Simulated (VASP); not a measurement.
# MnIr: convergence with the k-mesh and precision settings

Aim: find what the k-mesh and precision settings change for MnIr, and what they cost. The atoms are off their equilibrium sites, so that forces can be compared too. The series runs use r2SCAN. The k-mesh tried: 2 2 2; 3 3 3; 4 4 3; 6 6 4; 7 7 5; 10 10 7; 12 12 9; 15 15 11. The precision settings tried: PREC = Low; PREC = Medium; PREC = Normal; PREC = Single; PREC = Accurate; LREAL = Auto; ADDGRID = .TRUE.; LASPH = .TRUE.. The atoms of the start are displaced at random from the sites of a P4/mmm cell.

Calculated with VASP 6.6.1; r2SCAN, spin-polarised from a ferromagnetic start; plane waves and PAW (Mn_pv, Ir).

This is a report of a sequence of runs, with most program output left out.

### 1. Set-up

The structure is triclinic, space group P1 (No. 1). The conventional cell has a = 2.726 Å, b = 2.726 Å, c = 3.643 Å, α = 90.00°, β = 90.00°, γ = 90.00°. Nearest to Mn lie 8 Ir at 2.62 to 2.69 Å and 4 Mn at 2.73 Å. Ir has 8 Mn at 2.62 to 2.69 Å and 4 Ir at 2.73 Å nearest. Farther neighbours are not listed.

### 2. K-mesh: 2 2 2

The sum over the zone converges with the mesh, fast for insulators and slowly for metals. r2SCAN adds the kinetic-energy density, costs more than a GGA and is run with LASPH.

Input file INCAR:

```
SYSTEM = MnIr
PREC = Accurate
ENCUT = 400
EDIFF = 1E-06
NELM = 100
ISMEAR = -1
SIGMA = 0.05
LREAL = .FALSE.
ALGO = Normal
METAGGA = R2SCAN
LASPH = .TRUE.
NBANDS = 18
ISPIN = 2
MAGMOM = 4 0.6
LMAXMIX = 4
LORBIT = 11
LWAVE = .FALSE.
LCHARG = .FALSE.
NCORE = 2
ISIF = 2
```

Input file POSCAR:

```
MnIr
1.0
    2.7258966415      0.0000000000      0.0000000000
    0.0000000000      2.7258966415      0.0000000000
    0.0000000000      0.0000000000      3.6430000000
Mn Ir
1 1
Direct
    0.4858390000      0.5135410000      0.4986240000
    0.0003490000      0.0104010000      0.0023870000
```

Input file KPOINTS:

```
Automatic mesh
0
Gamma
2 2 2
0 0 0
```

The projector-augmented-wave data sets are Mn_pv and Ir (PBE family, release 64).

On the command line:

```
$ mpirun -np 2 vasp_std
```

Elapsed: 12 s, on 2 MPI ranks of AMD EPYC 9R45, shared host; peak memory 0.19 GiB.

The cell holds one magnetic atom, so no antiferromagnetic order fits into it. SCAN-type functionals tend to overstate the moments of itinerant magnets. The PAW data sets were made with PBE, which is usual practice but a small mismatch for other functionals.

Numbers from this step:

```yaml
scf_cycles: 22
electrons: 22
bands: 18
irreducible_k_points: 8
symmetry_operations: 1
free_energy_toten: -65.7880 eV
energy_at_zero_smearing: -65.7830 eV
fermi_energy: 9.254 eV
pressure: 0.9462 GPa
moment_of_the_cell_from_the_last_line_of_the_log: 2.255 μB
metallic: yes
```

Spin moment in the PAW sphere by atom:

| atom | spin moment in the PAW sphere (μB) |
| --- | --- |
| Mn1 | 2.73 |
| Ir2 | -0.51 |

The series starts at -32.8915 eV an atom and 0.95 GPa, after 22 cycles in 12 s.

### 3. K-mesh: 3 3 3

INCAR, as its differences from that of step 2:

```diff
@@ -18,3 +18,3 @@
 LCHARG = .FALSE.
-NCORE = 2
+KPAR = 2
 ISIF = 2
```

POSCAR is that of step 2.

Input file KPOINTS:

```
Automatic mesh
0
Gamma
3 3 3
0 0 0
```

On the command line:

```
$ mpirun -np 2 vasp_std
```

Elapsed: 17 s, on 2 MPI ranks; peak memory 0.23 GiB; 32 s of CPU time.

Against the run before the energy moves by -858.49 meV an atom and the pressure by +10.45 GPa, after 19 cycles in 17 s.

### 4. K-mesh: 4 4 3

INCAR is that of step 3.

POSCAR is that of step 3.

Input file KPOINTS:

```
Automatic mesh
0
Gamma
4 4 3
0 0 0
```

On the command line:

```
$ mpirun -np 2 vasp_std
```

Elapsed: 25 s, on 2 MPI ranks; peak memory 0.24 GiB; 48 s of CPU time.

Against the run before the energy moves by -161.26 meV an atom and the pressure by -8.29 GPa, after 18 cycles in 25 s.

### 5. K-mesh: 6 6 4

INCAR is that of step 4.

POSCAR is that of step 4.

Input file KPOINTS:

```
Automatic mesh
0
Gamma
6 6 4
0 0 0
```

On the command line:

```
$ mpirun -np 2 vasp_std
```

Run time: 59 s. Hardware: 2 MPI ranks; peak memory 0.29 GiB; 1.9 min of CPU time.

Against the run before the energy moves by +39.81 meV an atom and the pressure by +2.27 GPa, after 17 cycles in 59 s.

### 6. K-mesh: 7 7 5

INCAR is that of step 5.

POSCAR is that of step 5.

Input file KPOINTS:

```
Automatic mesh
0
Gamma
7 7 5
0 0 0
```

On the command line:

```
$ mpirun -np 2 vasp_std
```

The job ended after 89 s (2 MPI ranks; peak memory 0.33 GiB; 2.9 min of CPU time).

Against the run before the energy moves by +4.22 meV an atom and the pressure by -0.87 GPa, after 16 cycles in 89 s.

### 7. K-mesh: 10 10 7

INCAR is that of step 6.

POSCAR is that of step 6.

Input file KPOINTS:

```
Automatic mesh
0
Gamma
10 10 7
0 0 0
```

On the command line:

```
$ mpirun -np 2 vasp_std
```

It took 4.3 min on 2 MPI ranks; peak memory 0.54 GiB.

Against the run before the energy moves by +2.40 meV an atom and the pressure by +0.97 GPa, after 17 cycles in 4.3 min.

### 8. K-mesh: 12 12 9

INCAR is that of step 7.

POSCAR is that of step 7.

Input file KPOINTS:

```
Automatic mesh
0
Gamma
12 12 9
0 0 0
```

On the command line:

```
$ mpirun -np 2 vasp_std
```

The job ended after 8.4 min (2 MPI ranks; peak memory 0.81 GiB).

Against the run before the energy moves by -0.15 meV an atom and the pressure by +0.65 GPa, after 18 cycles in 8.4 min.

### 9. K-mesh: 15 15 11

INCAR is that of step 8.

POSCAR is that of step 8.

Input file KPOINTS:

```
Automatic mesh
0
Gamma
15 15 11
0 0 0
```

On the command line:

```
$ mpirun -np 2 vasp_std
```

The job ended after 16 min (2 MPI ranks; peak memory 1.4 GiB; 32 min of CPU time).

Against the run before the energy moves by +2.05 meV an atom and the pressure by -0.33 GPa, after 18 cycles in 16 min.

### 10. The k-mesh series as a table

This step: convergence of r2SCAN results with the mesh; plane waves and PAW (VASP 6.6.1).

No new run; the numbers come from the runs before.

Differences are taken from the run with 15 15 11. Results of the series, by row:

| setting | status | energy less the reference (meV/atom) | pressure (GPa) | largest force difference (meV/Å) | moment (μB) | SCF cycles | wall time (s) |
| --- | --- | --- | --- | --- | --- | --- | --- |
| 2 2 2 | converged | 971.4 | 0.9462 | 269.5 | 2.255 | 22 | 12.2 |
| 3 3 3 | converged | 112.9 | 11.39 | 24.33 | 3.388 | 19 | 16.6 |
| 4 4 3 | converged | -48.34 | 3.108 | 16.73 | 3.235 | 18 | 25 |
| 6 6 4 | converged | -8.525 | 5.374 | 19.46 | 3.332 | 17 | 59 |
| 7 7 5 | converged | -4.305 | 4.507 | 3.888 | 3.138 | 16 | 89 |
| 10 10 7 | converged | -1.901 | 5.478 | 6.845 | 3.2 | 17 | 258.1 |
| 12 12 9 | converged | -2.049 | 6.132 | 4.752 | 3.294 | 18 | 504.1 |
| 15 15 11 | converged | 0 | 5.807 | 0 | 3.259 | 18 | 953.2 |

### 11. Precision settings: PREC = Low

This step: r2SCAN, spin-polarised from a ferromagnetic start; plane waves and PAW (Mn_pv, Ir) (VASP 6.6.1).

PREC sets the FFT grids, and LREAL, ADDGRID and LASPH trade speed for accuracy.

INCAR, as its differences from that of step 9:

```diff
@@ -1,3 +1,3 @@
 SYSTEM = MnIr
-PREC = Accurate
+PREC = Low
 ENCUT = 400
```

POSCAR is that of step 9.

Input file KPOINTS:

```
Automatic mesh
0
Gamma
7 7 5
0 0 0
```

On the command line:

```
$ mpirun -np 2 vasp_std
```

The job ended after 53 s (2 MPI ranks; peak memory 0.29 GiB; 1.7 min of CPU time).

The k-mesh is coarse for a metal.

Numbers from this step:

* irreducible k-points: 123
* free energy (TOTEN): -67.7510 eV
* energy at zero smearing: -67.7439 eV
* Fermi energy: 9.330 eV
* pressure: 4.815 GPa
* moment of the cell, from the last line of the log: 3.138 μB

Spin moment in the PAW sphere by atom:

| atom | spin moment in the PAW sphere (μB) |
| --- | --- |
| Mn1 | 3.36 |
| Ir2 | -0.30 |

The series starts at -33.8720 eV an atom and 4.82 GPa, after 18 cycles in 53 s.

### 12. Precision settings: PREC = Medium

INCAR, as its differences from that of step 11:

```diff
@@ -1,3 +1,3 @@
 SYSTEM = MnIr
-PREC = Low
+PREC = Medium
 ENCUT = 400
```

POSCAR is that of step 11.

KPOINTS is that of step 11.

On the command line:

```
$ mpirun -np 2 vasp_std
```

It took 54 s on 2 MPI ranks; peak memory 0.29 GiB.

Against the first of the series the energy moves by +4.69 meV an atom and the pressure by -0.19 GPa, after 18 cycles in 54 s.

### 13. Precision settings: PREC = Normal

INCAR, as its differences from that of step 12:

```diff
@@ -1,3 +1,3 @@
 SYSTEM = MnIr
-PREC = Medium
+PREC = Normal
 ENCUT = 400
```

POSCAR is that of step 12.

KPOINTS is that of step 12.

On the command line:

```
$ mpirun -np 2 vasp_std
```

Wall time 54 s (2 MPI ranks); peak memory 0.3 GiB.

Against the first of the series the energy moves by +5.36 meV an atom and the pressure by -0.20 GPa, after 18 cycles in 54 s.

### 14. Precision settings: PREC = Single

INCAR, as its differences from that of step 13:

```diff
@@ -1,3 +1,3 @@
 SYSTEM = MnIr
-PREC = Normal
+PREC = Single
 ENCUT = 400
```

POSCAR is that of step 13.

KPOINTS is that of step 13.

On the command line:

```
$ mpirun -np 2 vasp_std
```

It took 1.7 min on 2 MPI ranks; peak memory 0.28 GiB; 3.4 min of CPU time.

Against the first of the series the energy moves by +1.43 meV an atom and the pressure by -0.05 GPa, after 18 cycles in 1.7 min.

### 15. Precision settings: PREC = Accurate

INCAR, as its differences from that of step 14:

```diff
@@ -1,3 +1,3 @@
 SYSTEM = MnIr
-PREC = Single
+PREC = Accurate
 ENCUT = 400
```

POSCAR is that of step 14.

KPOINTS is that of step 14.

On the command line:

```
$ mpirun -np 2 vasp_std
```

Elapsed: 95 s, on 2 MPI ranks; peak memory 0.33 GiB.

Against the first of the series the energy moves by +4.73 meV an atom and the pressure by -0.31 GPa, after 16 cycles in 95 s.

### 16. Precision settings: LREAL = Auto

INCAR, as its differences from that of step 15:

```diff
@@ -7,3 +7,3 @@
 SIGMA = 0.05
-LREAL = .FALSE.
+LREAL = Auto
 ALGO = Normal
```

POSCAR is that of step 15.

KPOINTS is that of step 15.

On the command line:

```
$ mpirun -np 2 vasp_std
```

Run time: 1.9 min. Hardware: 2 MPI ranks; peak memory 0.3 GiB.

Against PREC = Accurate, on which this run builds, the energy moves by -0.41 meV an atom while the pressure stays within 0.01 GPa, after 16 cycles in 1.9 min.

### 17. Precision settings: ADDGRID on

INCAR, as its differences from that of step 16:

```diff
@@ -7,3 +7,3 @@
 SIGMA = 0.05
-LREAL = Auto
+LREAL = .FALSE.
 ALGO = Normal
@@ -20 +20,2 @@
 ISIF = 2
+ADDGRID = .TRUE.
```

POSCAR is that of step 16.

KPOINTS is that of step 16.

On the command line:

```
$ mpirun -np 2 vasp_std
```

The job ended after 1.8 min (2 MPI ranks; peak memory 0.42 GiB).

Against PREC = Accurate, on which this run builds, the energy moves by -0.06 meV an atom and the pressure by +0.03 GPa, after 18 cycles in 1.8 min.

### 18. Precision settings: LASPH on

INCAR, as its differences from that of step 17:

```diff
@@ -20,2 +20 @@
 ISIF = 2
-ADDGRID = .TRUE.
```

POSCAR is that of step 17.

KPOINTS is that of step 17.

On the command line:

```
$ mpirun -np 2 vasp_std
```

It took 93 s on 2 MPI ranks; peak memory 0.33 GiB; 3.1 min of CPU time.

LASPH is on in all runs of this series, so this run repeats PREC = Accurate.

### 19. The precision settings series as a table

This step: convergence of r2SCAN results with the precision; plane waves and PAW (VASP 6.6.1).

Derived from the runs above.

Differences are taken from the run with PREC = Normal. Results of the series, by row:

| setting | status | energy less the reference (meV/atom) | pressure (GPa) | largest force difference (meV/Å) | moment (μB) | SCF cycles | wall time (s) |
| --- | --- | --- | --- | --- | --- | --- | --- |
| PREC = Low | converged | -5.363 | 4.815 | 62.23 | 3.138 | 18 | 53 |
| PREC = Medium | converged | -0.6697 | 4.628 | 17.75 | 3.138 | 18 | 54 |
| PREC = Normal | converged | 0 | 4.614 | 0 | 3.14 | 18 | 54 |
| PREC = Single | converged | -3.937 | 4.767 | 11.1 | 3.137 | 18 | 101 |
| PREC = Accurate | converged | -0.6293 | 4.507 | 5.269 | 3.138 | 16 | 95 |
| LREAL = Auto | converged | -1.04 | 4.509 | 4.551 | 3.138 | 16 | 114 |
| ADDGRID = .TRUE. | converged | -0.6873 | 4.532 | 4.84 | 3.137 | 18 | 105 |
| LASPH = .TRUE. | converged | -0.6293 | 4.507 | 5.269 | 3.138 | 16 | 93 |

### 20. What came out

| Quantity | Value |
| --- | --- |
| k-mesh from which the energy stays within 10 meV/atom of the reference | 6 6 4 |
| k-mesh from which the energy stays within 1 meV/atom of the reference | none before the reference itself |
| k-mesh from which the pressure stays within 0.2 GPa of the reference | none before the reference itself |
| spread of the pressure over the k-mesh | 10.4 GPa |
| spread of the energy over the k-mesh | 1020 meV/atom |
| spread of the pressure over the precision settings | 0.308 GPa |
| spread of the energy over the precision settings | 5.36 meV/atom |

No run before the reference (15 15 11) settles within 1 meV an atom of it; the nearest step is off by -2.0 meV an atom, +0.33 GPa, 4.8 meV/Å in forces. The pressure doesn't settle within 0.2 GPa before the reference. The energy swings above and below the reference, since the sum over k-points is not variational. A metal's Fermi surface slows this convergence. Among the precision settings, PREC = Low moves the energy most against PREC = Accurate (-4.7 meV an atom), and PREC = Low the pressure (+0.31 GPa). The fastest converged run is PREC = Low, at 53 s against 95 s; on a shared host such times are rough. Differences are taken from the run with 15 15 11, which is itself not the exact limit. The runs at 2 2 2; 3 3 3; 4 4 3 are over 30 meV an atom or 2 GPa off and describe the material poorly.

[Lines on the potential files, build, host, timing and source positions are cut from VASP's logs without a mark.]

[Logs are printed without paths, hosts, clocks, repeated set-up lines and the standing remarks that a program may print on its own settings, such as how far it seeks lower states.]

[Hosts, paths, dates, database ids (printed as entryN), source tags and the programs' standing remarks are cut or masked in the printed files.]

[A measured line is paired with the nearest computed mode of its activity, which favours agreement.]

[In band tables of VASP the shares of atoms and orbitals are scaled to a sum of 1 inside the atoms' spheres.]
